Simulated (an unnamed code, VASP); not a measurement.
## Cross-check of TeO3 (C2/m) between VASP and the unnamed code

Wanted: the spread between two codes on one cell, functional and k mesh. The two relaxations start from unlike cells of this crystal (the structure described is the unnamed code's start), so only their ends are compared.

Main program and level: unnamed code; plane waves, with VASP 6.6.1 beside it; PBEsol.

## Step 1: The structure

Symmetry: C2/m, No. 12, monoclinic system. The conventional cell has a = 5.169 Å, b = 8.948 Å, c = 5.074 Å, α = 90.00°, β = 108.83°, γ = 90.00°. Te has 6 O at 1.94 Å and 3 Te at 2.98 to 2.99 Å nearest. O has 2 Te at 1.94 Å nearest. O has 2 Te at 1.94 Å nearest. Farther neighbours and most contacts between anions are not listed.

Coordinates:

```
Te O
1.0
     2.58458   -4.47419    0.00000
     2.58458    4.47419    0.00000
    -1.63800    0.00000    4.80206
Te O
2 6
Direct
  0.16645 0.83355 0.00000
  0.83355 0.16645 0.00000
  0.05030 0.42909 0.77584
  0.19126 0.19126 0.22564
  0.94970 0.57091 0.22416
  0.42909 0.05030 0.77584
  0.57091 0.94970 0.22416
  0.80874 0.80874 0.77436
```

## Step 2: VASP: relaxation of cell and atoms, PBEsol

The relaxed volume is the usual yardstick between codes: in a stiff, nearly cubic crystal its relative difference is about their pressure difference at one cell divided by the bulk modulus.

Lines of VASP's logs that name or quote its potential files are left out.

Contents of INCAR:

```
SYSTEM = TeO3
PREC = Accurate
ENCUT = 600
EDIFF = 1E-07
NELM = 120
ISMEAR = -1
SIGMA = 0.01
LREAL = .FALSE.
ALGO = Normal
GGA = PS
NBANDS = 32
LORBIT = 11
LWAVE = .FALSE.
LCHARG = .FALSE.
ISIF = 3
IBRION = 2
NSW = 80
EDIFFG = -0.005
LASPH = .TRUE.
GGA_COMPAT = .FALSE.
NELMIN = 4
EFERMI = MIDGAP
KPAR = 2
```

Contents of POSCAR:

```
TeO3
1.0
    2.5976894175     -4.4993254932     -0.0082408535
    2.5976894175      4.4993254932     -0.0082408535
   -1.6618060025      0.0000000000      5.0849191441
Te O
2 6
Direct
    0.1665213697      0.8334786303      0.0000000000
    0.8334786303      0.1665213697      0.0000000000
    0.0505265210      0.4302704450      0.7837387161
    0.1901536416      0.1901536416      0.2165463887
    0.9494734790      0.5697295550      0.2162612839
    0.4302704450      0.0505265210      0.7837387161
    0.5697295550      0.9494734790      0.2162612839
    0.8098463584      0.8098463584      0.7834536113
```

Contents of KPOINTS:

```
Automatic mesh
0
Gamma
6 6 6
0 0 0
```

Potentials, in the order of the species: Te and O (PBE family, release 64).

The run is started by

```console
$ mpirun -np 2 vasp_std
```

Numbers of over 12 decimals in the logs are rounded to 6 here.

The program printed:

```text
[banner, memory and clock lines left out]
running    2 mpi-ranks, on    1 nodes
 distrk:  each k-point on    1 cores,    2 groups
 distr:  one band on    1 cores,    1 groups

 POSCAR found type information on POSCAR TeO
 POSCAR found :  2 types and       8 ions
|                                                                             |
|               ----> ADVICE to this user running VASP <----                  |
|                                                                             |
|     You enforced a specific xc type in the INCAR file but a different       |
|     [... a line on the potential file left out ...]
|     I HOPE YOU KNOW WHAT YOU ARE DOING!                                     |
|                                                                             |

 LDA part: xc-table for (Slater+PW92), standard interpolation
 POSCAR, INCAR and KPOINTS ok, starting setup
 FFT: planning ... GRIDC
 FFT: planning ... GRID_SOFT
 FFT: planning ... GRID
 WAVECAR not read
 entering main loop
       N       E                     dE             d eps       ncg     rms          rms(c)
DAV:   1     0.336293825937E+03    0.33629E+03   -0.26170E+04  4352   0.153E+03
DAV:   2    -0.303851698742E+02   -0.36668E+03   -0.35490E+03  5744   0.315E+02
DAV:   3    -0.535122717842E+02   -0.23127E+02   -0.22884E+02  5424   0.852E+01
DAV:   4    -0.538212677902E+02   -0.30900E+00   -0.30833E+00  5232   0.109E+01
DAV:   5    -0.538271868447E+02   -0.59191E-02   -0.59160E-02  5336   0.148E+00    0.279E+01
DAV:   6    -0.455500824821E+02    0.82771E+01   -0.26302E+01  5176   0.300E+01    0.154E+01
DAV:   7    -0.454705373880E+02    0.79545E-01   -0.21021E+00  5024   0.792E+00    0.698E+00
DAV:   8    -0.453841451132E+02    0.86392E-01   -0.11591E-01  5424   0.222E+00    0.329E+00
DAV:   9    -0.453675434907E+02    0.16602E-01   -0.28882E-02  5360   0.122E+00    0.625E-01
DAV:  10    -0.453682670202E+02   -0.72353E-03   -0.41276E-03  5176   0.363E-01    0.303E-01
DAV:  11    -0.453681640732E+02    0.10295E-03   -0.36799E-04  5368   0.130E-01    0.112E-01
DAV:  12    -0.453681767965E+02   -0.12723E-04   -0.12385E-04  5112   0.613E-02    0.212E-02
DAV:  13    -0.453681814814E+02   -0.46849E-05   -0.48333E-06  5352   0.136E-02    0.872E-03
DAV:  14    -0.453681829226E+02   -0.14412E-05   -0.10252E-06  5312   0.591E-03    0.354E-03
DAV:  15    -0.453681833565E+02   -0.43394E-06   -0.16173E-07  4576   0.232E-03    0.819E-04
DAV:  16    -0.453681833609E+02   -0.43201E-08   -0.84960E-09  2904   0.611E-04
   1 F= -.45368183E+02 E0= -.45368183E+02  d E =-.453682E+02
[... from here on, the cycles between the ionic steps are left out ...]
   2 F= -.45368195E+02 E0= -.45368195E+02  d E =-.119936E-04
   3 F= -.45368203E+02 E0= -.45368203E+02  d E =-.199950E-04
  13 F= -.45368468E+02 E0= -.45368468E+02  d E =-.670554E-04
  14 F= -.45368492E+02 E0= -.45368492E+02  d E =-.905860E-04
  15 F= -.45368517E+02 E0= -.45368517E+02  d E =-.254163E-04
  16 F= -.45368529E+02 E0= -.45368529E+02  d E =-.370850E-04
  17 F= -.45368530E+02 E0= -.45368530E+02  d E =-.388288E-04
  18 F= -.45368539E+02 E0= -.45368539E+02  d E =-.870268E-05
  19 F= -.45368558E+02 E0= -.45368558E+02  d E =-.277772E-04
  20 F= -.45368566E+02 E0= -.45368566E+02  d E =-.352447E-04
  21 F= -.45368568E+02 E0= -.45368568E+02  d E =-.373017E-04
  22 F= -.45368573E+02 E0= -.45368573E+02  d E =-.560565E-05
  23 F= -.45368587E+02 E0= -.45368587E+02  d E =-.196018E-04
 curvature:  -0.69 expect dE=-0.378E-04 dE for cont linesearch -0.803E-05
 ZBRENT: increasing intervall
 opt :   0.5316  next Energy=   -45.368604 (dE=-0.361E-04)
 bond charge predicted
       N       E                     dE             d eps       ncg     rms          rms(c)
DAV:   1    -0.453686002891E+02   -0.12854E-04   -0.13037E-02  4352   0.721E-01    0.382E-02
DAV:   2    -0.453686070276E+02   -0.67386E-05   -0.28578E-04  5184   0.101E-01    0.128E-02
DAV:   3    -0.453686043207E+02    0.27069E-05   -0.76945E-06  5272   0.176E-02    0.612E-03
DAV:   4    -0.453686034369E+02    0.88376E-06   -0.15113E-06  5344   0.819E-03    0.293E-03
DAV:   5    -0.453686032626E+02    0.17430E-06   -0.26977E-07  3984   0.332E-03    0.188E-03
DAV:   6    -0.453686032211E+02    0.41511E-07   -0.19250E-08  2344   0.952E-04
  24 F= -.45368603E+02 E0= -.45368603E+02  d E =-.354738E-04
 curvature:  -1.42 expect dE=-0.133E-04 dE for cont linesearch -0.200E-05
 trial: gam=-0.15882 g(F)=  0.379E-05 g(S)=  0.558E-05 ort = 0.269E-04 (trialstep = 0.149E+00)
 search vector abs. value=  0.137E-04
 reached required accuracy - stopping structural energy minimisation
```

OUTCAR, selected parts (step 2):

```text
ion  position               nearest neighbor table
   1  0.167  0.833  0.000-   4 1.96   8 1.96   7 1.96   3 1.96   5 1.96   6 1.96   2 3.00   2 3.00
                             2 3.00
   2  0.833  0.167  0.000-   4 1.96   8 1.96   6 1.96   5 1.96   7 1.96   3 1.96   1 3.00   1 3.00
                             1 3.00
   3  0.051  0.430  0.784-   1 1.96   2 1.96
   4  0.190  0.190  0.217-   1 1.96   2 1.96
   5  0.949  0.570  0.216-   2 1.96   1 1.96
   6  0.430  0.051  0.784-   2 1.96   1 1.96
   7  0.570  0.949  0.216-   1 1.96   2 1.96
   8  0.810  0.810  0.783-   1 1.96   2 1.96

  LATTYP: Found a base centered monoclinic cell.
 ALAT       =     5.1954049780
 B/A-ratio  =     1.7320403365
 C/A-ratio  =     1.0296751884
 COS(beta)  =    -0.3136562070

 Subroutine GETGRP returns: Found  4 space group operations
 (whereof  4 operations were pure point group operations)

The static configuration has the point symmetry C_2h.

 Found     68 irreducible k-points:

   k-points           NKPTS =     68   k-points in BZ     NKDIM =     68   number of bands    NBANDS=     32

   dimension x,y,z NGX =    42 NGY =   42 NGZ =   48
   dimension x,y,z NGXF=    84 NGYF=   84 NGZF=   96

   ENCUT  =  600.0 eV  44.10 Ry    6.64 a.u.  10.38 10.38 10.68*2*pi/ulx,y,z

   NELECT =      48.0000    total number of electrons

 k-points in reciprocal lattice and weights: Automatic mesh
   0.00000000  0.00000000  0.00000000       0.005
   0.16666667  0.00000000  0.00000000       0.019
   0.33333333 -0.00000000  0.00000000       0.019
   0.50000000 -0.00000000  0.00000000       0.009
   0.16666667  0.16666667  0.00000000       0.009
   0.33333333  0.16666667  0.00000000       0.019
   0.50000000  0.16666667  0.00000000       0.019
  -0.33333333  0.16666667  0.00000000       0.019
  -0.16666667  0.16666667  0.00000000       0.009
[...]
-0.33333333  0.33333333  0.50000000       0.009
   0.50000000  0.50000000  0.50000000       0.005

 average (electrostatic) potential at core
       1 -93.3784       2 -93.3784       3 -72.1262       4 -72.1126       5 -72.1262
       6 -72.1262       7 -72.1262       8 -72.1126

 E-fermi :   2.5432

 k-point     1 :       0.0000    0.0000    0.0000
  band No.  band energies     occupation
    ...
     20       0.9239      2.00000
     21       0.9748      2.00000
     22       1.0528      2.00000
     23       1.0821      2.00000
     24       1.1432      2.00000
     25       3.6638      0.00000
     26       6.1386      0.00000
     27       7.6085      0.00000
     28      10.0158      0.00000
     29      10.1761      0.00000
    ...

 k-point     2 :       0.1667    0.0000    0.0000
  band No.  band energies     occupation
    ...
     20       0.8307      2.00000
     21       0.8616      2.00000
     22       1.0024      2.00000
     23       1.1380      2.00000
     24       1.2428      2.00000
     25       4.0931      0.00000
     26       6.1330      0.00000
     27       7.8199      0.00000
     28       9.8208      0.00000
     29       9.9223      0.00000
    ...

 k-point     3 :       0.3333   -0.0000    0.0000
  band No.  band energies     occupation
    ...
     20       0.7509      2.00000
     21       0.9436      2.00000
     22       1.0522      2.00000
     23       1.0710      2.00000
     24       1.2980      2.00000
     25       4.8357      0.00000
     26       6.0309      0.00000
     27       8.2389      0.00000
     28       9.4709      0.00000
     29       9.5550      0.00000
    ...

  Total        0.0243719      0.0089925     -0.0082787      0.0000000      0.0000000     -0.0095359
  in kB        0.3319367      0.1224750     -0.1127529      0.0000000      0.0000000     -0.1298755
  external PRESSURE =       0.1138863 kB  Pullay stress =       0.0000000 kB

  energy-cutoff  :      600.00
  volume of cell :      117.64
      direct lattice vectors                 reciprocal lattice vectors
     2.597316601 -4.497999249 -0.009432368     0.192737439 -0.111160534  0.063626605
     2.597316601  4.497999249 -0.009432368     0.192737439  0.111160534  0.063626605
    -1.664043005  0.000000000  5.040711924     0.000721315  0.000000000  0.198622797

 POSITION                                       TOTAL-FORCE (eV/Angst)
 -----------------------------------------------------------------------------------
      2.59732      2.99996     -0.00943         0.000000      0.002844     -0.000000
      2.59732     -2.99996     -0.00943         0.000000     -0.002844     -0.000000
     -0.05595      1.70694      3.93716         0.001411      0.001091     -0.003419
      0.62858      0.00000      1.09793        -0.001060     -0.000000     -0.000534
      3.58654     -1.70694      1.08469        -0.001411     -0.001091      0.003419
     -0.05595     -1.70694      3.93716         0.001411     -0.001091     -0.003419
      3.58654      1.70694      1.08469        -0.001411      0.001091      0.003419
      2.90201      0.00000      3.92392         0.001060     -0.000000      0.000534
 -----------------------------------------------------------------------------------
    total drift:                                0.000000     -0.000000      0.000000

  FREE ENERGIE OF THE ION-ELECTRON SYSTEM (eV)
  ---------------------------------------------------
  free  energy   TOTEN  =       -45.3686032211 eV

  energy  without entropy=      -45.3686032211  energy(sigma->0) =      -45.36860322

 reached required accuracy - stopping structural energy minimisation

 total charge
# of ion       s       p       d       tot
------------------------------------------
    1        1.215   1.583   0.484   3.283
    2        1.215   1.583   0.484   3.283
    3        1.590   3.402   0.000   4.992
    4        1.591   3.399   0.000   4.990
    5        1.590   3.402   0.000   4.992
    6        1.590   3.402   0.000   4.992
    7        1.590   3.402   0.000   4.992
    8        1.591   3.399   0.000   4.990
--------------------------------------------------
tot         11.973  23.571   0.969  36.512

[... 3 further parts left out ...]
```

CONTCAR:

```
TeO3
   1.00000000000000
     2.5973166010739459   -4.4979992493467043   -0.0094323676994747
     2.5973166010739459    4.4979992493467043   -0.0094323676994747
    -1.6640430054585882    0.0000000000000000    5.0407119235040261
  Te              O
     2     6
Direct
     0.1665227823257821    0.8334772176742177    0.0000000000000000
     0.8334772176742177    0.1665227823257821    0.0000000000000000
     0.0499796195657184    0.4294683453131065    0.7819694451353836
     0.1910090097908649    0.1910090097908649    0.2185277503277150
     0.9500203804342817    0.5705316546868937    0.2180305548646164
     0.4294683453131065    0.0499796195657184    0.7819694451353836
     0.5705316546868937    0.9500203804342817    0.2180305548646164
     0.8089909902091352    0.8089909902091352    0.7814722496722848
```

[end of part 1 of 2]

[Lines on the potential files, build, host, timing and source positions are cut from VASP's logs without a mark.]

[Logs are printed without paths, hosts, clocks, repeated set-up lines and the standing remarks that a program may print on its own settings, such as how far it seeks lower states.]

[Hosts, paths, dates, database ids (printed as entryN), source tags and the programs' standing remarks are cut or masked in the printed files.]

[VASP runs that did not converge can be left out without a line of their own.]
